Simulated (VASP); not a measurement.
# YSi2Ir2 (I4/mmm) in VASP: single point with LDA

Aim: the single point of YSi2Ir2 with LDA.

Everything below comes from runs of VASP 6.6.1. Logs are shortened: lines on timing, memory, paths and dates and some standing lists are left out, and cuts for length are marked.

## 1. The cell of the first run

The structure is tetragonal, space group I4/mmm (No. 139). Conventional cell: a = 4.078 Å, b = 4.078 Å, c = 9.987 Å, α = 90.00°, β = 90.00°, γ = 90.00°. Y (site symmetry 4/mmm) has 8 Si at 3.13 Å and 8 Ir at 3.22 Å as nearest neighbours. Si (site symmetry 4mm) is surrounded by 4 Ir at 2.41 Å and 1 Si at 2.43 Å. Around Ir (site symmetry -4m2) lie 4 Si at 2.41 Å.

## 2. Single point, LDA

The input, INCAR:

```
PREC     = Accurate       # precision mode
ENCUT    = 520            # plane-wave cutoff, eV
EDIFF    = 1E-6           # SCF threshold, eV
ISMEAR   = 0              # smearing method
SIGMA    = 0.1            # smearing width, eV
LREAL    = False          # projectors in reciprocal space
LASPH    = True           # aspherical terms in the spheres
NELM     = 100            # most SCF steps
ALGO     = Normal         # electronic algorithm
ISIF     = 2              # what is computed and relaxed
LWAVE    = False          # write WAVECAR
LCHARG   = False          # write CHGCAR
NBANDS   = 26             # bands
```

The input, KPOINTS:

```
Automatic mesh
0
Gamma
  12 12 12
```

The input, POSCAR:

```
YSi2Ir2
1.0
   -2.0391132439      2.0391132439      4.9935166395
    2.0391132439     -2.0391132439      4.9935166395
    2.0391132439      2.0391132439     -4.9935166395
Y Si Ir
1 2 2
Direct
    0.0000000000      0.0000000000      0.0000000000
    0.3785791155      0.3785791155      0.0000000000
    0.6214208845      0.6214208845      0.0000000000
    0.7500000000      0.2500000000      0.5000000000
    0.2500000000      0.7500000000      0.5000000000
```

Potentials or basis: VASP PAW LDA potentials, release 64 (Y_sv, Si, Ir).

On the command line:

```bash
> cat potpaw_LDA.64/Y_sv/POTCAR potpaw_LDA.64/Si/POTCAR potpaw_LDA.64/Ir/POTCAR > POTCAR
> mpirun -np 1 vasp_std > vasp.out
```

OUTCAR:

```text
PREC = Accurate
   ENCUT = 520
   EDIFF = 1E-6
   ISMEAR = 0
   LREAL = False
   LASPH = True
   NELM = 100
   ISIF = 2

 ion  position               nearest neighbor table
   1  0.000  0.000  0.000-   3 3.13   3 3.13   3 3.13   2 3.13   3 3.13   2 3.13   2 3.13   2 3.13
                             5 3.22   4 3.22   5 3.22   4 3.22   4 3.22   4 3.22   5 3.22   5 3.22
   2  0.379  0.379  0.000-   4 2.41   5 2.41   5 2.41   4 2.41   3 2.43   1 3.13   1 3.13   1 3.13
                             1 3.13
   3  0.621  0.621  0.000-   5 2.41   4 2.41   4 2.41   5 2.41   2 2.43   1 3.13   1 3.13   1 3.13
                             1 3.13
   4  0.750  0.250  0.500-   2 2.41   3 2.41   2 2.41   3 2.41   5 2.88   5 2.88   5 2.88   5 2.88
                             1 3.22   1 3.22   1 3.22   1 3.22
   5  0.250  0.750  0.500-   2 2.41   3 2.41   2 2.41   3 2.41   4 2.88   4 2.88   4 2.88   4 2.88
                             1 3.22   1 3.22   1 3.22   1 3.22

  LATTYP: Found a body centered tetragonal cell.
 ALAT       =     4.0782264878
 C/A-ratio  =     2.4488667584

  Lattice vectors:

 A1 = (  -2.0391132439,   2.0391132439,   4.9935166395)
 A2 = (   2.0391132439,  -2.0391132439,   4.9935166395)
 A3 = (   2.0391132439,   2.0391132439,  -4.9935166395)

Analysis of symmetry for initial positions (statically):
=====================================================================
 Subroutine PRICEL returns:
 Original cell was already a primitive cell.

 Routine SETGRP: Setting up the symmetry group for a
 body centered tetragonal supercell.

 Subroutine GETGRP returns: Found 16 space group operations
 (whereof 16 operations were pure point group operations)
 out of a pool of 16 trial point group operations.

The static configuration has the point symmetry D_4h.

Analysis of symmetry for dynamics (positions and initial velocities):
=====================================================================
 Subroutine PRICEL returns:
 Original cell was already a primitive cell.

 Routine SETGRP: Setting up the symmetry group for a
 body centered tetragonal supercell.

 Subroutine GETGRP returns: Found 16 space group operations
 (whereof 16 operations were pure point group operations)
 out of a pool of 16 trial point group operations.

The dynamic configuration has the point symmetry D_4h.

 Subroutine INISYM returns: Found 16 space group operations
 (whereof 16 operations are pure point group operations),
 and found     1 'primitive' translations

[... 98 lines left out ...]
   ENCUT  =  520.0 eV  38.22 Ry    6.18 a.u.  10.72 10.72 10.72*2*pi/ulx,y,z
   NELM   =    100;   NELMIN=  2; NELMDL= -5     # of ELM steps
   EDIFF  = 0.1E-05   stopping-criterion for ELM
   LREAL  =      F    real-space projection
   EDIFFG = 0.1E-04   stopping-criterion for IOM
   NSW    =      0    number of steps for IOM
   IBRION =     -1    ionic relax: 0-MD 1-quasi-New 2-CG
   NFREE  =      0    steps in history (QN), initial steepest desc. (CG)
   ISIF   =      2    stress and relaxation
   ISYM   =      2    0-nonsym 1-usesym 2-fastsym
   POTIM  = 0.5000    time-step for ionic-motion
   TEBEG  =    0.0;   TEEND  =   0.0 temperature during run
   PSTRESS=    0.0 pullay stress
   NELECT =      37.0000    total number of electrons
   NUPDOWN=      -1.0000    fix difference up-down
   EMIN   =  10.00;   EMAX   =-10.00  energy-range for DOS
   EFERMI =   0.00;   METHOD = LEGACY
   ISMEAR =     0;   SIGMA  =   0.10  broadening in eV -4-tet -1-fermi 0-gaus
   EFERMI_NEDOS =   21; number of points for ismear=-14 and -15
   IALGO  =     38    algorithm
   IMIX   =      4    mixing-type and parameters
     AMIX     =   0.40;   BMIX     =  1.00
     AMIX_MAG =   1.60;   BMIX_MAG =  1.00
  volume/ion in A,a.u.               =      16.61       112.09
  Fermi-wavevector in a.u.,A,eV,Ry     =   1.250333  2.362787 21.270430  1.563332
  Thomas-Fermi vector in A             =   2.384332
   LORBIT       =      0    0 simple, 1 ext, 2 COOP (PROOUT), +10 PAW based schemes
   GGA     = CA    functional components
   LHFCALC =     F    Hartree Fock is set to
   AEXX    =    0.0000 exact exchange contribution
   IVDW    =     0    specifies the selected vdW correction
   LEPSILON=     F    determine dielectric tensor
   LRPA    =     F    only Hartree local field effects (RPA)
 non-spin polarized calculation
 Gauss-broadening in eV      SIGMA  =   0.10
  energy-cutoff  :      520.00
  volume of cell :       83.05
 maximum number of plane-waves:      2255
 NGX is ok and might be reduce to    48
   NGX = 21   NGY = 21   NGZ = 21

 number of electron      37.0000000 magnetization

 Free energy of the ion-electron system (eV)
  ---------------------------------------------------
  ext. energy  EPLUGINS =         0.00000000
  ---------------------------------------------------
  free energy    TOTEN  =       -45.16498359 eV

  energy without entropy =      -45.15585132  energy(sigma->0) =      -45.16041745

 E-fermi :   8.1053     XC(G=0): -12.0021

 val. band max:        8.0874295398   @ k =  -0.1667   0.4167   0.0833
 cond. band min:       8.1103696277   @ k =  -0.1667   0.3333   0.1667
 fundamental gap:      0.0229400879
 Fermi energy:         8.1052920139

 k-point     1 :       0.0000    0.0000    0.0000
  band No.  band energies     occupation
      1     -34.2492      2.00000
      2     -14.3939      2.00000
      3     -14.3815      2.00000
      4     -14.3815      2.00000
      5      -3.6086      2.00000
      6      -0.3963      2.00000
[... 685 lines left out ...]
     25      12.7799      0.00000
     26      12.9305      0.00000

 [... further k-points ...]
[... 5 lines left out ...]
  --------------------------------------------------------------------------------------
  -------------------------------------------------------------------------------------
  Total       -4.3675169     -4.3675169     -3.9762910      0.0000000      0.0000000      0.0000000
  in kB      -84.2550600    -84.2550600    -76.7078050      0.0000000      0.0000000      0.0000000
  external PRESSURE =     -81.7393083 kB  Pullay stress =       0.0000000 kB

 VOLUME and BASIS-vectors are now :
 -----------------------------------------------------------------------------
  energy-cutoff  :      520.00
  volume of cell :       83.05
      direct lattice vectors                 reciprocal lattice vectors
    -2.039113244  2.039113244  4.993516640     0.000000000  0.245204626  0.100129836
     2.039113244 -2.039113244  4.993516640     0.245204626  0.000000000  0.100129836
     2.039113244  2.039113244 -4.993516640     0.245204626  0.245204626  0.000000000

 POSITION                                       TOTAL-FORCE (eV/Angst)
 -----------------------------------------------------------------------------------
      0.00000      0.00000      0.00000        -0.000000     -0.000000     -0.000000
      0.00000      0.00000      3.78088         0.000000      0.000000     -0.264002
      0.00000      0.00000      6.20615        -0.000000     -0.000000      0.264002
      0.00000      2.03911      2.49676        -0.000000     -0.000000     -0.000000
      2.03911      0.00000      2.49676        -0.000000     -0.000000     -0.000000
 -----------------------------------------------------------------------------------
    total drift:                                0.000000     -0.000000      0.000000

  FREE ENERGIE OF THE ION-ELECTRON SYSTEM (eV)
  ---------------------------------------------------
  free  energy   TOTEN  =       -45.1649835902 eV

  energy  without entropy=      -45.1558513159  energy(sigma->0) =      -45.16041745
```

OSZICAR:

```text
N       E                     dE             d eps       ncg     rms          rms(c)
DAV:   1     0.260951202121E+03    0.26095E+03   -0.16469E+04  8476   0.134E+03
DAV:   2    -0.271336411139E+02   -0.28808E+03   -0.27059E+03  8482   0.364E+02
DAV:   3    -0.466567202434E+02   -0.19523E+02   -0.18972E+02 12048   0.853E+01
DAV:   4    -0.475169288482E+02   -0.86021E+00   -0.85591E+00 13688   0.175E+01
DAV:   5    -0.475337253148E+02   -0.16796E-01   -0.16782E-01 12062   0.195E+00    0.360E+01
DAV:   6    -0.455787635514E+02    0.19550E+01   -0.70351E+00 13742   0.220E+01    0.189E+01
DAV:   7    -0.452720801022E+02    0.30668E+00   -0.19171E+00 13618   0.966E+00    0.121E+01
DAV:   8    -0.451761000690E+02    0.95980E-01   -0.59312E-01 13452   0.671E+00    0.249E+00
DAV:   9    -0.451652312401E+02    0.10869E-01   -0.60211E-02 11278   0.173E+00    0.484E-01
DAV:  10    -0.451650382965E+02    0.19294E-03   -0.56229E-03 13144   0.563E-01    0.175E-01
DAV:  11    -0.451649862637E+02    0.52033E-04   -0.35699E-04 12688   0.141E-01    0.823E-02
DAV:  12    -0.451649839848E+02    0.22788E-05   -0.30634E-05 11906   0.472E-02    0.188E-02
DAV:  13    -0.451649835902E+02    0.39463E-06   -0.42575E-06 10828   0.151E-02
   1 F= -.45164984E+02 E0= -.45160417E+02  d E =-.913227E-02
```

stdout:

```text
POSCAR found type information on POSCAR Y SiIr
 POSCAR found :  3 types and       5 ions
 scaLAPACK will be used
 LDA part: xc-table for (Slater(with rela. corr.)+CA(PZ))
 , standard interpolation
 POSCAR, INCAR and KPOINTS ok, starting setup
 FFT: planning ... GRIDC
 FFT: planning ... GRID_SOFT
 FFT: planning ... GRID
 WAVECAR not read
 entering main loop
```

Wall time 9.6 min (1 thread of Intel Xeon Platinum 8259CL at 2.50GHz (Skylake/Cascade Lake), shared host); peak memory 0.54 GiB.

What came out:

| Quantity | Value |
| --- | --- |
| Free energy | -45.1650 eV |
| Pressure | -8.2 GPa |
| Largest force | 0.264 eV/Å |
| Band gap on the k mesh | none (metal or under the smearing width) |

Forces on the atoms (eV/Å):
```
Y    0.000  0.000  0.000
Si   0.000  0.000 -0.264
Si   0.000  0.000  0.264
Ir   0.000  0.000  0.000
Ir   0.000  0.000  0.000
```

Levels at points of the mesh, in eV from the Fermi level:
| k point | band 16 | band 17 | band 18 | band 19 | band 20 | band 21 | band 22 | band 23 |
| --- | --- | --- | --- | --- | --- | --- | --- | --- |
| (0.00, 0.00, 0.00) | -1.11 | -1.11 | -1.09 | -0.63 | 0.59 | 2.29 | 2.29 | 2.53 |
| (0.50, 0.00, 0.00) | -3.02 | -2.35 | -1.46 | -0.10 | 1.91 | 2.04 | 2.91 | 3.45 |
| (0.50, 0.50, 0.00) | -1.88 | -1.78 | -1.71 | -1.55 | 0.92 | 1.13 | 3.40 | 3.49 |
| (0.50, 0.50, 0.50) | -0.53 | -0.53 | -0.33 | 0.59 | 1.70 | 2.13 | 3.41 | 3.52 |
